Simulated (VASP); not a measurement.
# LiPb (P4/mmm) in VASP: further runs

LiPb is run at these levels: r2SCAN; tasks: single point.

All numbers are computed with VASP 6.6.1; they aren't measurements. Logs are shortened: lines on timing, memory, paths and dates and some standing lists are left out, and cuts for length are marked.

## 1. The cell of the first run

It takes space group P4/mmm (No. 123, tetragonal). The conventional cell has a = 3.540 Å, b = 3.540 Å, c = 3.522 Å, α = 90.00°, β = 90.00°, γ = 90.00°. Li (site symmetry 4/mmm) has 8 Pb at 3.06 Å and 6 Li at 3.52 to 3.54 Å within 4.0 Å. Pb (site symmetry 4/mmm) has 8 Li at 3.06 Å and 6 Pb at 3.52 to 3.54 Å within 4.0 Å.

## 2. Single point, r2SCAN (strain +0.0050 x Voigt [1, 1, 0, 0, 0, 0])

POSCAR

```
LiPb
1.0
    3.5396100000      0.0000000000      0.0000000000
    0.0000000000      3.5396100000      0.0000000000
    0.0000000000      0.0000000000      3.5220000000
Li Pb
1 1
Direct
    0.5000000000      0.5000000000      0.5000000000
    0.0000000000      0.0000000000      0.0000000000
```

INCAR.step1

```
ALGO = Normal
EDIFF = 1E-4
ENCUT = 520
GGA = PE
ISMEAR = 0
LASPH = T
LCHARG = F
LREAL = F
LWAVE = T
NBANDS = 16
NELM = 60
PREC = Accurate
SIGMA = 0.15
```

INCAR.step2

```
ALGO = Normal
EDIFF = 1E-6
ENCUT = 520
ISIF = 2
ISMEAR = 0
ISTART = 1
LASPH = T
LCHARG = T
LELF = T
LMIXTAU = T
LREAL = F
LVHAR = T
LWAVE = F
METAGGA = R2SCAN
NBANDS = 16
NELM = 60
PREC = Accurate
SIGMA = 0.15
```

KPOINTS

```
k-points
0
Gamma
  14 14 14
```

Potentials or basis: VASP PAW PBE potentials, release 64 (Li_sv, Pb_d).

Launch:

```bash
$ cat potpaw_PBE.64/Li_sv/POTCAR potpaw_PBE.64/Pb_d/POTCAR > POTCAR
$ cp INCAR.step1 INCAR
$ mpirun -np 1 vasp_std > vasp.out
$ cp INCAR.step2 INCAR
$ mpirun -np 1 vasp_std > vasp.out
```

OUTCAR:

```text
EDIFF = 1E-6
   ENCUT = 520
   ISIF = 2
   ISMEAR = 0
   ISTART = 1
   LASPH = T
   LREAL = F
   METAGGA = R2SCAN
   NELM = 60
   PREC = Accurate

 ion  position               nearest neighbor table
   1  0.500  0.500  0.500-   2 3.06   2 3.06   2 3.06   2 3.06   2 3.06   2 3.06   2 3.06   2 3.06

   2  0.000  0.000  0.000-   1 3.06   1 3.06   1 3.06   1 3.06   1 3.06   1 3.06   1 3.06   1 3.06

  LATTYP: Found a simple tetragonal cell.
 ALAT       =     3.5396100000
 C/A-ratio  =     0.9950248756

  Lattice vectors:

 A1 = (   3.5396100000,   0.0000000000,   0.0000000000)
 A2 = (   0.0000000000,   3.5396100000,   0.0000000000)
 A3 = (   0.0000000000,   0.0000000000,   3.5220000000)

Analysis of symmetry for initial positions (statically):
=====================================================================
 Subroutine PRICEL returns:
 Original cell was already a primitive cell.

 Routine SETGRP: Setting up the symmetry group for a
 simple tetragonal supercell.

 Subroutine GETGRP returns: Found 16 space group operations
 (whereof 16 operations were pure point group operations)
 out of a pool of 16 trial point group operations.

The static configuration has the point symmetry D_4h.

Analysis of symmetry for dynamics (positions and initial velocities):
=====================================================================
 Subroutine PRICEL returns:
 Original cell was already a primitive cell.

 Routine SETGRP: Setting up the symmetry group for a
 simple tetragonal supercell.

 Subroutine GETGRP returns: Found 16 space group operations
 (whereof 16 operations were pure point group operations)
 out of a pool of 16 trial point group operations.

The dynamic configuration has the point symmetry D_4h.

 Subroutine INISYM returns: Found 16 space group operations
 (whereof 16 operations are pure point group operations),
 and found     1 'primitive' translations

----------------------------------------------------------------------------------------

                                     Primitive cell

  volume of cell :      44.1266

  direct lattice vectors                    reciprocal lattice vectors
     3.539610000  0.000000000  0.000000000     0.282517000  0.000000000  0.000000000
     0.000000000  3.539610000  0.000000000     0.000000000  0.282517000  0.000000000
     0.000000000  0.000000000  3.522000000     0.000000000  0.000000000  0.283929585

  length of vectors
     3.539610000  3.539610000  3.522000000     0.282517000  0.282517000  0.283929585

  position of ions in fractional coordinates (direct lattice)
     0.500000000  0.500000000  0.500000000
     0.000000000  0.000000000  0.000000000

  ion indices of the primitive-cell ions
   primitive index   ion index
                 1           1
                 2           2

----------------------------------------------------------------------------------------

 KPOINTS: k-points

Automatic generation of k-mesh.
 Grid dimensions read from file:
 generate k-points for:   14   14   14

 Generating k-lattice:

  Cartesian coordinates                     Fractional coordinates (reciprocal lattice)
     0.020179786  0.000000000  0.000000000     0.071428571  0.000000000  0.000000000
     0.000000000  0.020179786  0.000000000     0.000000000  0.071428571  0.000000000
     0.000000000  0.000000000  0.020280685     0.000000000  0.000000000  0.071428571

  Length of vectors
     0.020179786  0.020179786  0.020280685

  Shift w.r.t. Gamma in fractional coordinates (k-lattice)
     0.000000000  0.000000000  0.000000000

 Subroutine IBZKPT returns following result:
 ===========================================

 Found    288 irreducible k-points:

 Following reciprocal coordinates:
            Coordinates               Weight
  0.000000  0.000000  0.000000      1.000000
  0.071429  0.000000  0.000000      4.000000
  0.142857  0.000000  0.000000      4.000000
  0.214286  0.000000  0.000000      4.000000
  0.285714  0.000000  0.000000      4.000000
  0.357143  0.000000  0.000000      4.000000
[... 16 lines left out ...]
  0.285714  0.214286  0.000000      8.000000
  0.357143  0.214286  0.000000      8.000000
 [... further k-points ...]
   k-points           NKPTS =    288   k-points in BZ     NKDIM =    288   number of bands    NBANDS=     16
   number of dos      NEDOS =    301   number of ions     NIONS =      2
   total plane-waves  NPLWV =  21952
   dimension x,y,z NGX =    28 NGY =   28 NGZ =   28
   dimension x,y,z NGXF=    56 NGYF=   56 NGZF=   56
   ions per type =               1   1
   NGX,Y,Z   is equivalent  to a cutoff of  13.15, 13.15, 13.22 a.u.
   NGXF,Y,Z  is equivalent  to a cutoff of  26.30, 26.30, 26.43 a.u.
 SYSTEM =  unknown system
   PREC   = accura    normal or accurate (medium, high low for compatibility)
   ISTART =      1    job   : 0-new  1-cont  2-samecut
   ICHARG =      0    charge: 1-file 2-atom 10-const
   ISPIN  =      1    spin polarized calculation?
   LNONCOLLINEAR =      F non collinear calculations
   LSORBIT =      F    spin-orbit coupling
   LASPH  =      T    aspherical Exc in radial PAW
   ENCUT  =  520.0 eV  38.22 Ry    6.18 a.u.   6.58  6.58  6.55*2*pi/ulx,y,z
   NELM   =     60;   NELMIN=  2; NELMDL=  0     # of ELM steps
   EDIFF  = 0.1E-05   stopping-criterion for ELM
   LREAL  =      F    real-space projection
   EDIFFG = 0.1E-04   stopping-criterion for IOM
   NSW    =      0    number of steps for IOM
   IBRION =     -1    ionic relax: 0-MD 1-quasi-New 2-CG
   NFREE  =      0    steps in history (QN), initial steepest desc. (CG)
   ISIF   =      2    stress and relaxation
   ISYM   =      2    0-nonsym 1-usesym 2-fastsym
   POTIM  = 0.5000    time-step for ionic-motion
   TEBEG  =    0.0;   TEEND  =   0.0 temperature during run
   PSTRESS=    0.0 pullay stress
   NELECT =      17.0000    total number of electrons
   NUPDOWN=      -1.0000    fix difference up-down
   EMIN   =  10.00;   EMAX   =-10.00  energy-range for DOS
   EFERMI =   0.00;   METHOD = LEGACY
   ISMEAR =     0;   SIGMA  =   0.15  broadening in eV -4-tet -1-fermi 0-gaus
   EFERMI_NEDOS =   21; number of points for ismear=-14 and -15
   IALGO  =     38    algorithm
   IMIX   =      4    mixing-type and parameters
     AMIX     =   0.40;   BMIX     =  1.00
     AMIX_MAG =   1.60;   BMIX_MAG =  1.00
  volume/ion in A,a.u.               =      22.06       148.89
  Fermi-wavevector in a.u.,A,eV,Ry     =   1.191218  2.251075 19.306657  1.418999
  Thomas-Fermi vector in A             =   2.327284
   LORBIT       =      0    0 simple, 1 ext, 2 COOP (PROOUT), +10 PAW based schemes
   METAGGA = R2SCAN    functional components
   LHFCALC =     F    Hartree Fock is set to
   AEXX    =    0.0000 exact exchange contribution
   IVDW    =     0    specifies the selected vdW correction
   LEPSILON=     F    determine dielectric tensor
   LRPA    =     F    only Hartree local field effects (RPA)
 non-spin polarized calculation
 Gauss-broadening in eV      SIGMA  =   0.15
  energy-cutoff  :      520.00
  volume of cell :       44.13
 maximum number of plane-waves:      1213
 NGX is ok and might be reduce to    28
   NGX = 13   NGY = 13   NGZ = 13

 number of electron      17.0000014 magnetization

 Free energy of the ion-electron system (eV)
  ---------------------------------------------------
  ext. energy  EPLUGINS =         0.00000000
  ---------------------------------------------------
  free energy    TOTEN  =       -59.33606818 eV

  energy without entropy =      -59.32836242  energy(sigma->0) =      -59.33221530

 E-fermi :   5.5449     XC(G=0): -10.2066

 val. band max:        5.5295262510   @ k =   0.2143   0.0000   0.2857
 cond. band min:       5.5571956212   @ k =   0.2857   0.2857   0.3571
 fundamental gap:      0.0276693702
 Fermi energy:         5.5448978637

 k-point     1 :       0.0000    0.0000    0.0000
  band No.  band energies     occupation
      1     -42.9718      2.00000
      2     -11.9517      2.00000
      3     -11.9457      2.00000
      4     -11.6790      2.00000
      5     -11.6769      2.00000
      6     -11.6769      2.00000
[... 8 lines left out ...]
     15      19.5333      0.00000
     16      19.5834      0.00000

 k-point     2 :       0.0714    0.0000    0.0000
  band No.  band energies     occupation
      1     -42.9717      2.00000
      2     -11.9499      2.00000
      3     -11.9349      2.00000
      4     -11.6833      2.00000
      5     -11.6812      2.00000
      6     -11.6765      2.00000
[... 8 lines left out ...]
     15      19.2288      0.00000
     16      19.2907      0.00000

 k-point     3 :       0.1429    0.0000    0.0000
  band No.  band energies     occupation
      1     -42.9715      2.00000
      2     -11.9472      2.00000
      3     -11.9023      2.00000
      4     -11.6952      2.00000
      5     -11.6930      2.00000
      6     -11.6755      2.00000
[... 8 lines left out ...]
     15      18.2774      0.00000
     16      18.7309      0.00000

 k-point     4 :       0.2143    0.0000    0.0000
  band No.  band energies     occupation
      1     -42.9713      2.00000
      2     -11.9439      2.00000
      3     -11.8551      2.00000
      4     -11.7125      2.00000
      5     -11.7102      2.00000
      6     -11.6740      2.00000
[... 8 lines left out ...]
     15      17.0915      0.00000
     16      18.2112      0.00000

 k-point     5 :       0.2857    0.0000    0.0000
  band No.  band energies     occupation
      1     -42.9710      2.00000
      2     -11.9402      2.00000
      3     -11.8031      2.00000
      4     -11.7316      2.00000
      5     -11.7291      2.00000
      6     -11.6723      2.00000
[... 8 lines left out ...]
     15      16.9365      0.00000
     16      17.5945      0.00000

 k-point     6 :       0.3571    0.0000    0.0000
  band No.  band energies     occupation
      1     -42.9708      2.00000
      2     -11.9369      2.00000
      3     -11.7567      2.00000
      4     -11.7487      2.00000
      5     -11.7461      2.00000
      6     -11.6708      2.00000
[... 8 lines left out ...]
     15      16.5547      0.00000
     16      16.6411      0.00000

 k-point     7 :       0.4286    0.0000    0.0000
  band No.  band energies     occupation
      1     -42.9706      2.00000
      2     -11.9346      2.00000
      3     -11.7604      2.00000
      4     -11.7578      2.00000
      5     -11.7248      2.00000
      6     -11.6697      2.00000
[... 8 lines left out ...]
     15      15.7997      0.00000
     16      16.2765      0.00000

 k-point     8 :       0.5000    0.0000    0.0000
  band No.  band energies     occupation
      1     -42.9705      2.00000
      2     -11.9337      2.00000
      3     -11.7646      2.00000
      4     -11.7619      2.00000
      5     -11.7134      2.00000
      6     -11.6693      2.00000
[... 8 lines left out ...]
     15      15.3743      0.00000
     16      16.1657      0.00000

 k-point     9 :       0.0714    0.0714    0.0000
  band No.  band energies     occupation
      1     -42.9717      2.00000
      2     -11.9447      2.00000
      3     -11.9274      2.00000
      4     -11.6876      2.00000
      5     -11.6810      2.00000
      6     -11.6805      2.00000
[... 8 lines left out ...]
     15      18.9843      0.00000
     16      19.2424      0.00000
[... 172 lines left out ...]
 k-point    19 :       0.3571    0.1429    0.0000
  band No.  band energies     occupation
      1     -42.9705      2.00000
      2     -11.9066      2.00000
      3     -11.7691      2.00000
      4     -11.7441      2.00000
      5     -11.7353      2.00000
      6     -11.6863      2.00000
[... 8 lines left out ...]
     15      16.7277      0.00000
     16      18.7121      0.00000

 k-point    20 :       0.4286    0.1429    0.0000
  band No.  band energies     occupation
      1     -42.9704      2.00000
      2     -11.9040      2.00000
      3     -11.7815      2.00000
      4     -11.7557      2.00000
      5     -11.7030      2.00000
      6     -11.6852      2.00000
[... 8 lines left out ...]
     15      16.7356      0.00000
     16      17.9189      0.00000

 k-point    21 :       0.5000    0.1429    0.0000
  band No.  band energies     occupation
      1     -42.9703      2.00000
      2     -11.9030      2.00000
      3     -11.7860      2.00000
      4     -11.7598      2.00000
      5     -11.6915      2.00000
      6     -11.6848      2.00000
[... 8 lines left out ...]
     15      17.0878      0.00000
     16      17.3431      0.00000

 k-point    22 :       0.2143    0.2143    0.0000
  band No.  band energies     occupation
      1     -42.9708      2.00000
      2     -11.8989      2.00000
      3     -11.7982      2.00000
      4     -11.7501      2.00000
      5     -11.7078      2.00000
      6     -11.7055      2.00000
[... 8 lines left out ...]
     15      17.1316      0.00000
     16      17.4286      0.00000

 k-point    23 :       0.2857    0.2143    0.0000
  band No.  band energies     occupation
      1     -42.9706      2.00000
      2     -11.8879      2.00000
      3     -11.7714      2.00000
      4     -11.7512      2.00000
      5     -11.7253      2.00000
      6     -11.7046      2.00000
[... 8 lines left out ...]
     15      17.2144      0.00000
     16      18.8900      0.00000

 k-point    24 :       0.3571    0.2143    0.0000
  band No.  band energies     occupation
      1     -42.9703      2.00000
      2     -11.8812      2.00000
      3     -11.7906      2.00000
      4     -11.7419      2.00000
      5     -11.7059      2.00000
      6     -11.7028      2.00000
[... 8 lines left out ...]
     15      17.6264      0.00000
     16      19.8289      0.00000

 [... further k-points ...]

------------------------ aborting loop because EDIFF is reached ----------------------------------------

  FORCE on cell =-STRESS in cart. coord.  units (eV):
  Direction    XX          YY          ZZ          XY          YZ          ZX
  --------------------------------------------------------------------------------------
  -------------------------------------------------------------------------------------
  Total       -0.0047842     -0.0047842      0.0338700      0.0000000     -0.0000000     -0.0000000
  in kB       -0.1737064     -0.1737064      1.2297738      0.0000000     -0.0000000     -0.0000000
  external PRESSURE =       0.2941204 kB  Pullay stress =       0.0000000 kB

 VOLUME and BASIS-vectors are now :
 -----------------------------------------------------------------------------
  energy-cutoff  :      520.00
  volume of cell :       44.13
      direct lattice vectors                 reciprocal lattice vectors
     3.539610000  0.000000000  0.000000000     0.282517000  0.000000000  0.000000000
     0.000000000  3.539610000  0.000000000     0.000000000  0.282517000  0.000000000
     0.000000000  0.000000000  3.522000000     0.000000000  0.000000000  0.283929585

 POSITION                                       TOTAL-FORCE (eV/Angst)
 -----------------------------------------------------------------------------------
      1.76981      1.76981      1.76100         0.000000      0.000000      0.000000
      0.00000      0.00000      0.00000         0.000000      0.000000      0.000000
 -----------------------------------------------------------------------------------
    total drift:                                0.000000      0.000000      0.000000

  FREE ENERGIE OF THE ION-ELECTRON SYSTEM (eV)
  ---------------------------------------------------
  free  energy   TOTEN  =       -59.3360681834 eV

  energy  without entropy=      -59.3283624190  energy(sigma->0) =      -59.33221530
```

It took 8.8 min on 1 thread of Oxide Virtual Turin-like, shared host; peak memory 0.28 GiB.

What came out:

- Free energy: -59.3361 eV
- Band gap on the k mesh: zero (an odd number of electrons rules out a gap without spin polarisation)

Caveat: the cell differs from its parent crystal (strain +0.0050 x Voigt [1, 1, 0, 0, 0, 0]); the cutoff is under 1.25 times the usual one of these potentials, so pressure, stress and relaxed cells hold a basis-set (Pulay) error; the PAW data sets were made with another functional, which shifts forces and pressure a little; spin-orbit coupling is left out, which moves the levels of the heavy elements.

## 3. Single point, r2SCAN (strain +0.0100 x Voigt [1, 1, 0, 0, 0, 0])

POSCAR

```
LiPb
1.0
    3.5572200000      0.0000000000      0.0000000000
    0.0000000000      3.5572200000      0.0000000000
    0.0000000000      0.0000000000      3.5220000000
Li Pb
1 1
Direct
    0.5000000000      0.5000000000      0.5000000000
    0.0000000000      0.0000000000      0.0000000000
```

INCAR.step1

```
ALGO     = Normal         # electronic algorithm
EDIFF    = 1E-4           # SCF threshold, eV
ENCUT    = 520            # plane-wave cutoff, eV
GGA      = PE             # functional
ISMEAR   = 0              # smearing method
LASPH    = T              # aspherical terms in the spheres
LCHARG   = F              # write CHGCAR
LREAL    = F              # projectors in reciprocal space
LWAVE    = T              # write WAVECAR
NBANDS   = 16             # bands
NELM     = 60             # most SCF steps
PREC     = Accurate       # precision mode
SIGMA    = 0.15           # smearing width, eV
```

INCAR.step2

```
ALGO     = Normal         # electronic algorithm
EDIFF    = 1E-7           # SCF threshold, eV
ENCUT    = 520            # plane-wave cutoff, eV
ISIF     = 2              # what is computed and relaxed
ISMEAR   = 0              # smearing method
ISTART   = 1            
LASPH    = T              # aspherical terms in the spheres
LCHARG   = F              # write CHGCAR
LMIXTAU  = T            
LREAL    = F              # projectors in reciprocal space
LWAVE    = F              # write WAVECAR
METAGGA  = R2SCAN         # meta-GGA
NBANDS   = 16             # bands
NELM     = 60             # most SCF steps
PREC     = Accurate       # precision mode
SIGMA    = 0.15           # smearing width, eV
```

KPOINTS is that of step 2.

Potentials or basis: VASP PAW PBE potentials, release 64 (Li_sv, Pb_d).

Launch:

```bash
$ cat potpaw_PBE.64/Li_sv/POTCAR potpaw_PBE.64/Pb_d/POTCAR > POTCAR
$ cp INCAR.step1 INCAR
$ mpirun -np 1 vasp_std > vasp.out
$ cp INCAR.step2 INCAR
$ mpirun -np 1 vasp_std > vasp.out
```

Wall time 10 min (1 thread of Oxide Virtual Turin-like, shared host); peak memory 0.28 GiB.

It converged, with:

```yaml
Free_energy: -59.3358 eV
Band_gap_on_the_k_mesh: zero (an odd number of electrons rules out a gap without spin polarisation)
```

Levels at points of the mesh, in eV from the Fermi level:
```csv
k point,band 6,band 7,band 8,band 9,band 10,band 11,band 12,band 13
"(0.00, 0.00, 0.00)",-17.21,-11.03,2.36,2.36,2.59,6.25,6.71,6.87
"(0.50, 0.00, 0.00)",-17.21,-9.44,-4.18,4.68,4.92,6.65,7.94,8.16
"(0.50, 0.50, 0.00)",-17.09,-7.65,-2.96,-2.96,2.64,6.86,9.47,9.85
"(0.00, 0.00, 0.50)",-17.21,-9.35,-4.17,4.76,4.76,6.55,8.00,8.00
"(0.50, 0.00, 0.50)",-17.08,-7.56,-2.96,-2.91,2.70,6.69,9.31,9.64
"(0.50, 0.50, 0.50)",-17.07,-5.89,-0.79,-0.70,-0.70,2.82,2.85,2.85
```

Caveat: the cell differs from its parent crystal (strain +0.0100 x Voigt [1, 1, 0, 0, 0, 0]); the cutoff is under 1.25 times the usual one of these potentials, so pressure, stress and relaxed cells hold a basis-set (Pulay) error; the PAW data sets were made with another functional, which shifts forces and pressure a little; spin-orbit coupling is left out, which moves the levels of the heavy elements.

(Part 1 of 2 ends here.)

The gap in the log of VASP goes by the Fermi energy; the results here count the filled bands.